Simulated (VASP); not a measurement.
# TeAs (I4mm) in VASP: further runs

Runs on TeAs. Level: r2SCAN. Tasks: single point.

Program: VASP 6.6.1. These are calculated values, not measurements. Logs are shortened: lines on timing, memory, paths and dates and some standing lists are left out, and cuts for length are marked.

## (1) The cell of the first run

Symmetry: I4mm, No. 107, tetragonal system. Conventional cell: a = 4.197 Å, b = 4.197 Å, c = 5.935 Å, α = 90.00°, β = 90.00°, γ = 90.00°. Within 3.5 Å of Te (site symmetry 4mm) lie 6 As at 2.52 to 3.42 Å. As (site symmetry 4mm) has 6 Te at 2.52 to 3.42 Å within 3.5 Å.

## (2) Single point, r2SCAN (atom 1 (Te) moved by (-0.450, +0.000) A along x and z)

Input file POSCAR:

```
TeAs
1.0
    0.0000000000      2.9676670000      2.9676670000
    2.9676670000      0.0000000000      2.9676670000
    2.9676670000      2.9676670000      0.0000000000
Te As
1 1
Direct
    0.5758171318      0.4241828682      0.4241828682
    0.0000000000      0.0000000000      0.0000000000
```

Input file INCAR.step1:

```
SYSTEM = TeAs
  PREC = Accurate
  ENCUT = 550
  ISMEAR = 0
  SIGMA = 0.15
  LREAL = .FALSE.
  LASPH = .TRUE.
  NELM = 120
  NBANDS = 12
  GGA = PE
  ALGO = Normal
  EDIFF = 1E-5
  LWAVE = .TRUE.
  LCHARG = .FALSE.
  GGA_COMPAT = .FALSE.
```

Input file INCAR.step2:

```
SYSTEM = TeAs
  PREC = Accurate
  ENCUT = 550
  EDIFF = 1E-6
  ISMEAR = 0
  SIGMA = 0.15
  LREAL = .FALSE.
  LASPH = .TRUE.
  NELM = 120
  ALGO = Normal
  ISIF = 2
  LWAVE = .FALSE.
  LCHARG = .FALSE.
  METAGGA = R2SCAN
  LMIXTAU = .TRUE.
  NBANDS = 12
  ISTART = 1
  GGA_COMPAT = .FALSE.
```

Input file KPOINTS:

```
Automatic mesh
0
G
  14 14 14
  0 0 0
```

Potentials or basis: VASP PAW PBE potentials, release 64 (Te, As).

Launch:

```console
cat potpaw_PBE.64/Te/POTCAR potpaw_PBE.64/As/POTCAR > POTCAR
cp INCAR.step1 INCAR
mpirun -np 1 vasp_std > vasp.out
cp INCAR.step2 INCAR
mpirun -np 1 vasp_std > vasp.out
```

OUTCAR:

```text
SYSTEM = TeAs
   PREC = Accurate
   ENCUT = 550
   EDIFF = 1E-6
   ISMEAR = 0
   LREAL = .FALSE.
   LASPH = .TRUE.
   NELM = 120
   ISIF = 2
   METAGGA = R2SCAN
   ISTART = 1

 ion  position               nearest neighbor table
   1  0.576  0.424  0.424-   2 2.52   2 3.00   2 3.00   2 3.00   2 3.00
   2  0.000  0.000  0.000-   1 2.52   1 3.00   1 3.00   1 3.00   1 3.00

  LATTYP: Found a face centered cubic cell.
 ALAT       =     5.9353340000

  Lattice vectors:

 A1 = (   0.0000000000,   2.9676670000,   2.9676670000)
 A2 = (   2.9676670000,   0.0000000000,   2.9676670000)
 A3 = (   2.9676670000,   2.9676670000,   0.0000000000)

Analysis of symmetry for initial positions (statically):
=====================================================================
 Subroutine PRICEL returns:
 Original cell was already a primitive cell.

 Routine SETGRP: Setting up the symmetry group for a
 face centered cubic supercell.

 Subroutine GETGRP returns: Found  8 space group operations
 (whereof  8 operations were pure point group operations)
 out of a pool of 48 trial point group operations.

The static configuration has the point symmetry C_4v.

Analysis of symmetry for dynamics (positions and initial velocities):
=====================================================================
 Subroutine PRICEL returns:
 Original cell was already a primitive cell.

 Routine SETGRP: Setting up the symmetry group for a
 face centered cubic supercell.

 Subroutine GETGRP returns: Found  8 space group operations
 (whereof  8 operations were pure point group operations)
 out of a pool of 48 trial point group operations.

The dynamic configuration has the point symmetry C_4v.

 Subroutine INISYM returns: Found  8 space group operations
 (whereof  8 operations are pure point group operations),
 and found     1 'primitive' translations

----------------------------------------------------------------------------------------

                                     Primitive cell

  volume of cell :      52.2728

  direct lattice vectors                    reciprocal lattice vectors
     0.000000000  2.967667000  2.967667000    -0.168482515  0.168482515  0.168482515
     2.967667000  0.000000000  2.967667000     0.168482515 -0.168482515  0.168482515
     2.967667000  2.967667000  0.000000000     0.168482515  0.168482515 -0.168482515

  length of vectors
     4.196914920  4.196914920  4.196914920     0.291820276  0.291820276  0.291820276

  position of ions in fractional coordinates (direct lattice)
     0.575817132  0.424182868  0.424182868
     0.000000000  0.000000000  0.000000000

  ion indices of the primitive-cell ions
   primitive index   ion index
                 1           1
                 2           2

----------------------------------------------------------------------------------------

 KPOINTS: Automatic mesh

Automatic generation of k-mesh.
 Grid dimensions read from file:
 generate k-points for:   14   14   14

 Generating k-lattice:

  Cartesian coordinates                     Fractional coordinates (reciprocal lattice)
    -0.012034465  0.012034465  0.012034465     0.071428571  0.000000000  0.000000000
     0.012034465 -0.012034465  0.012034465     0.000000000  0.071428571  0.000000000
     0.012034465  0.012034465 -0.012034465     0.000000000  0.000000000  0.071428571

  Length of vectors
     0.020844305  0.020844305  0.020844305

  Shift w.r.t. Gamma in fractional coordinates (k-lattice)
     0.000000000  0.000000000  0.000000000

 Subroutine IBZKPT returns following result:
 ===========================================

 Found    244 irreducible k-points:

 Following reciprocal coordinates:
            Coordinates               Weight
  0.000000  0.000000  0.000000      1.000000
  0.071429  0.000000  0.000000      8.000000
  0.142857  0.000000  0.000000      8.000000
  0.214286  0.000000  0.000000      8.000000
  0.285714  0.000000  0.000000      8.000000
  0.357143  0.000000  0.000000      8.000000
[... 16 lines left out ...]
 -0.428571  0.071429  0.000000     16.000000
  0.000000 -0.428571  0.071429      8.000000
 [... further k-points ...]
   k-points           NKPTS =    244   k-points in BZ     NKDIM =    244   number of bands    NBANDS=     12
   number of dos      NEDOS =    301   number of ions     NIONS =      2
   total plane-waves  NPLWV =  32768
   dimension x,y,z NGX =    32 NGY =   32 NGZ =   32
   dimension x,y,z NGXF=    64 NGYF=   64 NGZF=   64
   ions per type =               1   1
   NGX,Y,Z   is equivalent  to a cutoff of  12.68, 12.68, 12.68 a.u.
   NGXF,Y,Z  is equivalent  to a cutoff of  25.35, 25.35, 25.35 a.u.
 SYSTEM =  TeAs
   PREC   = accura    normal or accurate (medium, high low for compatibility)
   ISTART =      1    job   : 0-new  1-cont  2-samecut
   ICHARG =      0    charge: 1-file 2-atom 10-const
   ISPIN  =      1    spin polarized calculation?
   LNONCOLLINEAR =      F non collinear calculations
   LSORBIT =      F    spin-orbit coupling
   LASPH  =      T    aspherical Exc in radial PAW
   ENCUT  =  550.0 eV  40.42 Ry    6.36 a.u.   8.03  8.03  8.03*2*pi/ulx,y,z
   NELM   =    120;   NELMIN=  2; NELMDL=  0     # of ELM steps
   EDIFF  = 0.1E-05   stopping-criterion for ELM
   LREAL  =      F    real-space projection
   EDIFFG = 0.1E-04   stopping-criterion for IOM
   NSW    =      0    number of steps for IOM
   IBRION =     -1    ionic relax: 0-MD 1-quasi-New 2-CG
   NFREE  =      0    steps in history (QN), initial steepest desc. (CG)
   ISIF   =      2    stress and relaxation
   ISYM   =      2    0-nonsym 1-usesym 2-fastsym
   POTIM  = 0.5000    time-step for ionic-motion
   TEBEG  =    0.0;   TEEND  =   0.0 temperature during run
   PSTRESS=    0.0 pullay stress
   NELECT =      11.0000    total number of electrons
   NUPDOWN=      -1.0000    fix difference up-down
   EMIN   =  10.00;   EMAX   =-10.00  energy-range for DOS
   EFERMI =   0.00;   METHOD = LEGACY
   ISMEAR =     0;   SIGMA  =   0.15  broadening in eV -4-tet -1-fermi 0-gaus
   EFERMI_NEDOS =   21; number of points for ismear=-14 and -15
   IALGO  =     38    algorithm
   IMIX   =      4    mixing-type and parameters
     AMIX     =   0.40;   BMIX     =  1.00
     AMIX_MAG =   1.60;   BMIX_MAG =  1.00
  volume/ion in A,a.u.               =      26.14       176.38
  Fermi-wavevector in a.u.,A,eV,Ry     =   0.973749  1.840120 12.900881  0.948188
  Thomas-Fermi vector in A             =   2.104154
   LORBIT       =      0    0 simple, 1 ext, 2 COOP (PROOUT), +10 PAW based schemes
   METAGGA = R2SCAN    functional components
   LHFCALC =     F    Hartree Fock is set to
   AEXX    =    0.0000 exact exchange contribution
   IVDW    =     0    specifies the selected vdW correction
   LEPSILON=     F    determine dielectric tensor
   LRPA    =     F    only Hartree local field effects (RPA)
 non-spin polarized calculation
 Gauss-broadening in eV      SIGMA  =   0.15
  energy-cutoff  :      550.00
  volume of cell :       52.27
 maximum number of plane-waves:      1552
   NGX = 17   NGY = 17   NGZ = 17

 number of electron      11.0000000 magnetization

 Free energy of the ion-electron system (eV)
  ---------------------------------------------------
  ext. energy  EPLUGINS =         0.00000000
  ---------------------------------------------------
  free energy    TOTEN  =       -39.52761427 eV

  energy without entropy =      -39.51547979  energy(sigma->0) =      -39.52154703

 E-fermi :   6.7418     XC(G=0): -10.1806

 val. band max:        6.7394212530   @ k =   0.2143   0.0714   0.2857
 cond. band min:       6.7454740158   @ k =   0.2857   0.2143   0.0714
 fundamental gap:      0.0060527628
 Fermi energy:         6.7417884558

 k-point     1 :       0.0000    0.0000    0.0000
  band No.  band energies     occupation
      1      -8.8465      2.00000
      2      -0.6217      2.00000
      3       2.6991      2.00000
      4       3.8743      2.00000
      5       3.8743      2.00000
      6       7.5093      0.00000
      7       7.5093      0.00000
      8       9.4023      0.00000
      9      11.9096      0.00000
     10      12.6225      0.00000
     11      12.6225      0.00000
     12      13.7388      0.00000

 k-point     2 :       0.0714    0.0000    0.0000
  band No.  band energies     occupation
      1      -8.7909      2.00000
      2      -0.8538      2.00000
      3       2.7419      2.00000
      4       3.8701      2.00000
      5       3.9346      2.00000
      6       7.4200      0.00000
      7       7.4822      0.00000
      8       9.2164      0.00000
      9      11.9352      0.00000
     10      12.3616      0.00000
     11      12.4424      0.00000
     12      14.2512      0.00000

 k-point     3 :       0.1429    0.0000    0.0000
  band No.  band energies     occupation
      1      -8.6254      2.00000
      2      -1.4489      2.00000
      3       2.8157      2.00000
      4       3.8640      2.00000
      5       4.0815      2.00000
      6       7.1588      0.00008
      7       7.3854      0.00000
      8       8.7743      0.00000
      9      11.8219      0.00000
     10      12.3507      0.00000
     11      12.3783      0.00000
     12      15.2969      0.00000
[... 286 lines left out ...]
 k-point    23 :      -0.4286    0.0714    0.0000
  band No.  band energies     occupation
      1      -6.9926      2.00000
      2      -4.6903      2.00000
      3       2.7370      2.00000
      4       3.6246      2.00000
      5       4.2388      2.00000
      6       5.9878      2.00000
      7       6.6634      1.54039
      8       7.4707      0.00000
      9      13.9266      0.00000
     10      15.2574      0.00000
     11      15.8099      0.00000
     12      16.5681      0.00000

 k-point    24 :       0.0000   -0.4286    0.0714
  band No.  band energies     occupation
      1      -6.9983      2.00000
      2      -4.6704      2.00000
      3       2.3248      2.00000
      4       3.9985      2.00000
      5       4.7490      2.00000
      6       5.6353      2.00000
      7       6.2059      2.00000
      8       7.8549      0.00000
      9      13.6919      0.00000
     10      15.0637      0.00000
     11      16.0508      0.00000
     12      16.7722      0.00000

 [... further k-points ...]
[... 5 lines left out ...]
  --------------------------------------------------------------------------------------
  -------------------------------------------------------------------------------------
  Total        1.9204456      1.4960202      1.4960202      0.0000000     -0.0000000      0.0000000
  in kB       58.8622823     45.8535066     45.8535066      0.0000000     -0.0000000      0.0000000
  external PRESSURE =      50.1897652 kB  Pullay stress =       0.0000000 kB

 VOLUME and BASIS-vectors are now :
 -----------------------------------------------------------------------------
  energy-cutoff  :      550.00
  volume of cell :       52.27
      direct lattice vectors                 reciprocal lattice vectors
     0.000000000  2.967667000  2.967667000    -0.168482515  0.168482515  0.168482515
     2.967667000  0.000000000  2.967667000     0.168482515 -0.168482515  0.168482515
     2.967667000  2.967667000  0.000000000     0.168482515  0.168482515 -0.168482515

 POSITION                                       TOTAL-FORCE (eV/Angst)
 -----------------------------------------------------------------------------------
      2.51767      2.96767      2.96767         1.521119      0.000000      0.000000
      0.00000      0.00000      0.00000        -1.521119      0.000000      0.000000
 -----------------------------------------------------------------------------------
    total drift:                               -0.000113     -0.000000     -0.000000

  FREE ENERGIE OF THE ION-ELECTRON SYSTEM (eV)
  ---------------------------------------------------
  free  energy   TOTEN  =       -39.5276142679 eV

  energy  without entropy=      -39.5154797897  energy(sigma->0) =      -39.52154703
```

Run time: 8.7 min. Hardware: 1 thread of Oxide Virtual Turin-like, shared host; peak memory 0.29 GiB.

Results:

```yaml
Free_energy: -39.5276 eV
Pressure: 5.0 GPa
Largest_force: 1.521 eV/Å
Band_gap_on_the_k_mesh: zero (an odd number of electrons rules out a gap without spin polarisation)
```

Forces in eV/Å, atoms in the order of the input:
```
Te   1.521  0.000  0.000
As  -1.521  0.000  0.000
```

Stress tensor (GPa, compression positive):
```
5.89 0.00 0.00
0.00 4.59 0.00
0.00 0.00 4.59
```

Caveat: the cell differs from its parent crystal (atom 1 (Te) moved by (-0.450, +0.000) A along x and z); the cell stands under pressure; the PAW data sets were made with another functional, which shifts forces and pressure a little; spin-orbit coupling is left out, which moves the levels of the heavy elements.

## (3) Single point, r2SCAN (atom 1 (Te) moved by (-0.225, +0.000) A along x and z)

POSCAR, as its differences from that of step 2:

```diff
@@ -8,3 +8,3 @@
 Direct
-    0.5758171318      0.4241828682      0.4241828682
+    0.5379085659      0.4620914341      0.4620914341
     0.0000000000      0.0000000000      0.0000000000
```

Input file INCAR.step1:

```
  PREC = Accurate
  ENCUT = 550
  ISMEAR = 0
  SIGMA = 0.15
  LREAL = False
  LASPH = True
  NELM = 120
  NBANDS = 12
  GGA = PE
  ALGO = Normal
  EDIFF = 1E-5
  LWAVE = True
  LCHARG = False
  GGA_COMPAT = False
```

Input file INCAR.step2:

```
  PREC = Accurate
  ENCUT = 550
  EDIFF = 1E-6
  ISMEAR = 0
  SIGMA = 0.15
  LREAL = False
  LASPH = True
  NELM = 120
  ALGO = Normal
  ISIF = 2
  LWAVE = False
  LCHARG = False
  METAGGA = R2SCAN
  LMIXTAU = True
  NBANDS = 12
  ISTART = 1
  GGA_COMPAT = False
```

Input file KPOINTS:

```
Automatic mesh
0
Gamma
  14 14 14
```

Potentials or basis: VASP PAW PBE potentials, release 64 (Te, As).

Launch:

```console
cat potpaw_PBE.64/Te/POTCAR potpaw_PBE.64/As/POTCAR > POTCAR
cp INCAR.step1 INCAR
mpirun -np 1 vasp_std > vasp.out
cp INCAR.step2 INCAR
mpirun -np 1 vasp_std > vasp.out
```

OUTCAR:

```text
PREC = Accurate
   ENCUT = 550
   EDIFF = 1E-6
   ISMEAR = 0
   LREAL = False
   LASPH = True
   NELM = 120
   ISIF = 2
   METAGGA = R2SCAN
   ISTART = 1

 ion  position               nearest neighbor table
   1  0.538  0.462  0.462-   2 2.74   2 2.98   2 2.98   2 2.98   2 2.98   2 3.19
   2  0.000  0.000  0.000-   1 2.74   1 2.98   1 2.98   1 2.98   1 2.98   1 3.19

  LATTYP: Found a face centered cubic cell.
 ALAT       =     5.9353340000

  Lattice vectors:

 A1 = (   0.0000000000,   2.9676670000,   2.9676670000)
 A2 = (   2.9676670000,   0.0000000000,   2.9676670000)
[... 538 lines left out ...]
      9      14.1101      0.00000
     10      15.2865      0.00000
     11      15.7918      0.00000
     12      16.9134      0.00000

 [... further k-points ...]
[... 5 lines left out ...]
  --------------------------------------------------------------------------------------
  -------------------------------------------------------------------------------------
  Total        0.2019068      0.0327131      0.0327131     -0.0000000      0.0000000     -0.0000000
  in kB        6.1885094      1.0026656      1.0026656     -0.0000000      0.0000000     -0.0000000
  external PRESSURE =       2.7312802 kB  Pullay stress =       0.0000000 kB

 VOLUME and BASIS-vectors are now :
 -----------------------------------------------------------------------------
  energy-cutoff  :      550.00
  volume of cell :       52.27
      direct lattice vectors                 reciprocal lattice vectors
     0.000000000  2.967667000  2.967667000    -0.168482515  0.168482515  0.168482515
     2.967667000  0.000000000  2.967667000     0.168482515 -0.168482515  0.168482515
     2.967667000  2.967667000  0.000000000     0.168482515  0.168482515 -0.168482515

 POSITION                                       TOTAL-FORCE (eV/Angst)
 -----------------------------------------------------------------------------------
      2.74267      2.96767      2.96767         0.689236      0.000000      0.000000
      0.00000      0.00000      0.00000        -0.689236      0.000000      0.000000
 -----------------------------------------------------------------------------------
    total drift:                                0.000111     -0.000000     -0.000000

  FREE ENERGIE OF THE ION-ELECTRON SYSTEM (eV)
  ---------------------------------------------------
  free  energy   TOTEN  =       -39.7552375938 eV

  energy  without entropy=      -39.7441193645  energy(sigma->0) =      -39.74967848
```

OSZICAR.step1:

```text
N       E                     dE             d eps       ncg     rms          rms(c)
DAV:   1     0.310710212160E+02    0.31071E+02   -0.43901E+03  5856   0.758E+02
DAV:   2    -0.580626559663E+01   -0.36877E+02   -0.35179E+02  8208   0.115E+02
DAV:   3    -0.754515837918E+01   -0.17389E+01   -0.17229E+01  7304   0.247E+01
DAV:   4    -0.756243834290E+01   -0.17280E-01   -0.17277E-01  6812   0.303E+00
DAV:   5    -0.756271265867E+01   -0.27432E-03   -0.27431E-03  7336   0.402E-01    0.813E+00
DAV:   6    -0.754415456580E+01    0.18558E-01   -0.91671E-02  6588   0.112E+00    0.490E+00
DAV:   7    -0.754706618430E+01   -0.29116E-02   -0.23154E-02  7228   0.771E-01    0.102E+00
DAV:   8    -0.754689647591E+01    0.16971E-03   -0.41567E-03  6620   0.304E-01    0.190E-01
DAV:   9    -0.754691536337E+01   -0.18887E-04   -0.29498E-04  7532   0.111E-01    0.495E-02
DAV:  10    -0.754691831531E+01   -0.29519E-05   -0.96518E-06  4828   0.208E-02
   1 F= -.75469183E+01 E0= -.75412587E+01  d E =-.113193E-01
```

It took 8.4 min on 1 thread of Oxide Virtual Turin-like, shared host; peak memory 0.29 GiB.

Results:

```yaml
Free_energy: -39.7552 eV
Pressure: 0.3 GPa
Largest_force: 0.689 eV/Å
Band_gap_on_the_k_mesh: zero (an odd number of electrons rules out a gap without spin polarisation)
```

Forces in eV/Å, atoms in the order of the input:
```
Te   0.689  0.000  0.000
As  -0.689  0.000  0.000
```

Stress tensor (GPa, compression positive):
```
0.62 0.00 0.00
0.00 0.10 0.00
0.00 0.00 0.10
```

Caveat: the cell differs from its parent crystal (atom 1 (Te) moved by (-0.225, +0.000) A along x and z); the PAW data sets were made with another functional, which shifts forces and pressure a little; spin-orbit coupling is left out, which moves the levels of the heavy elements.
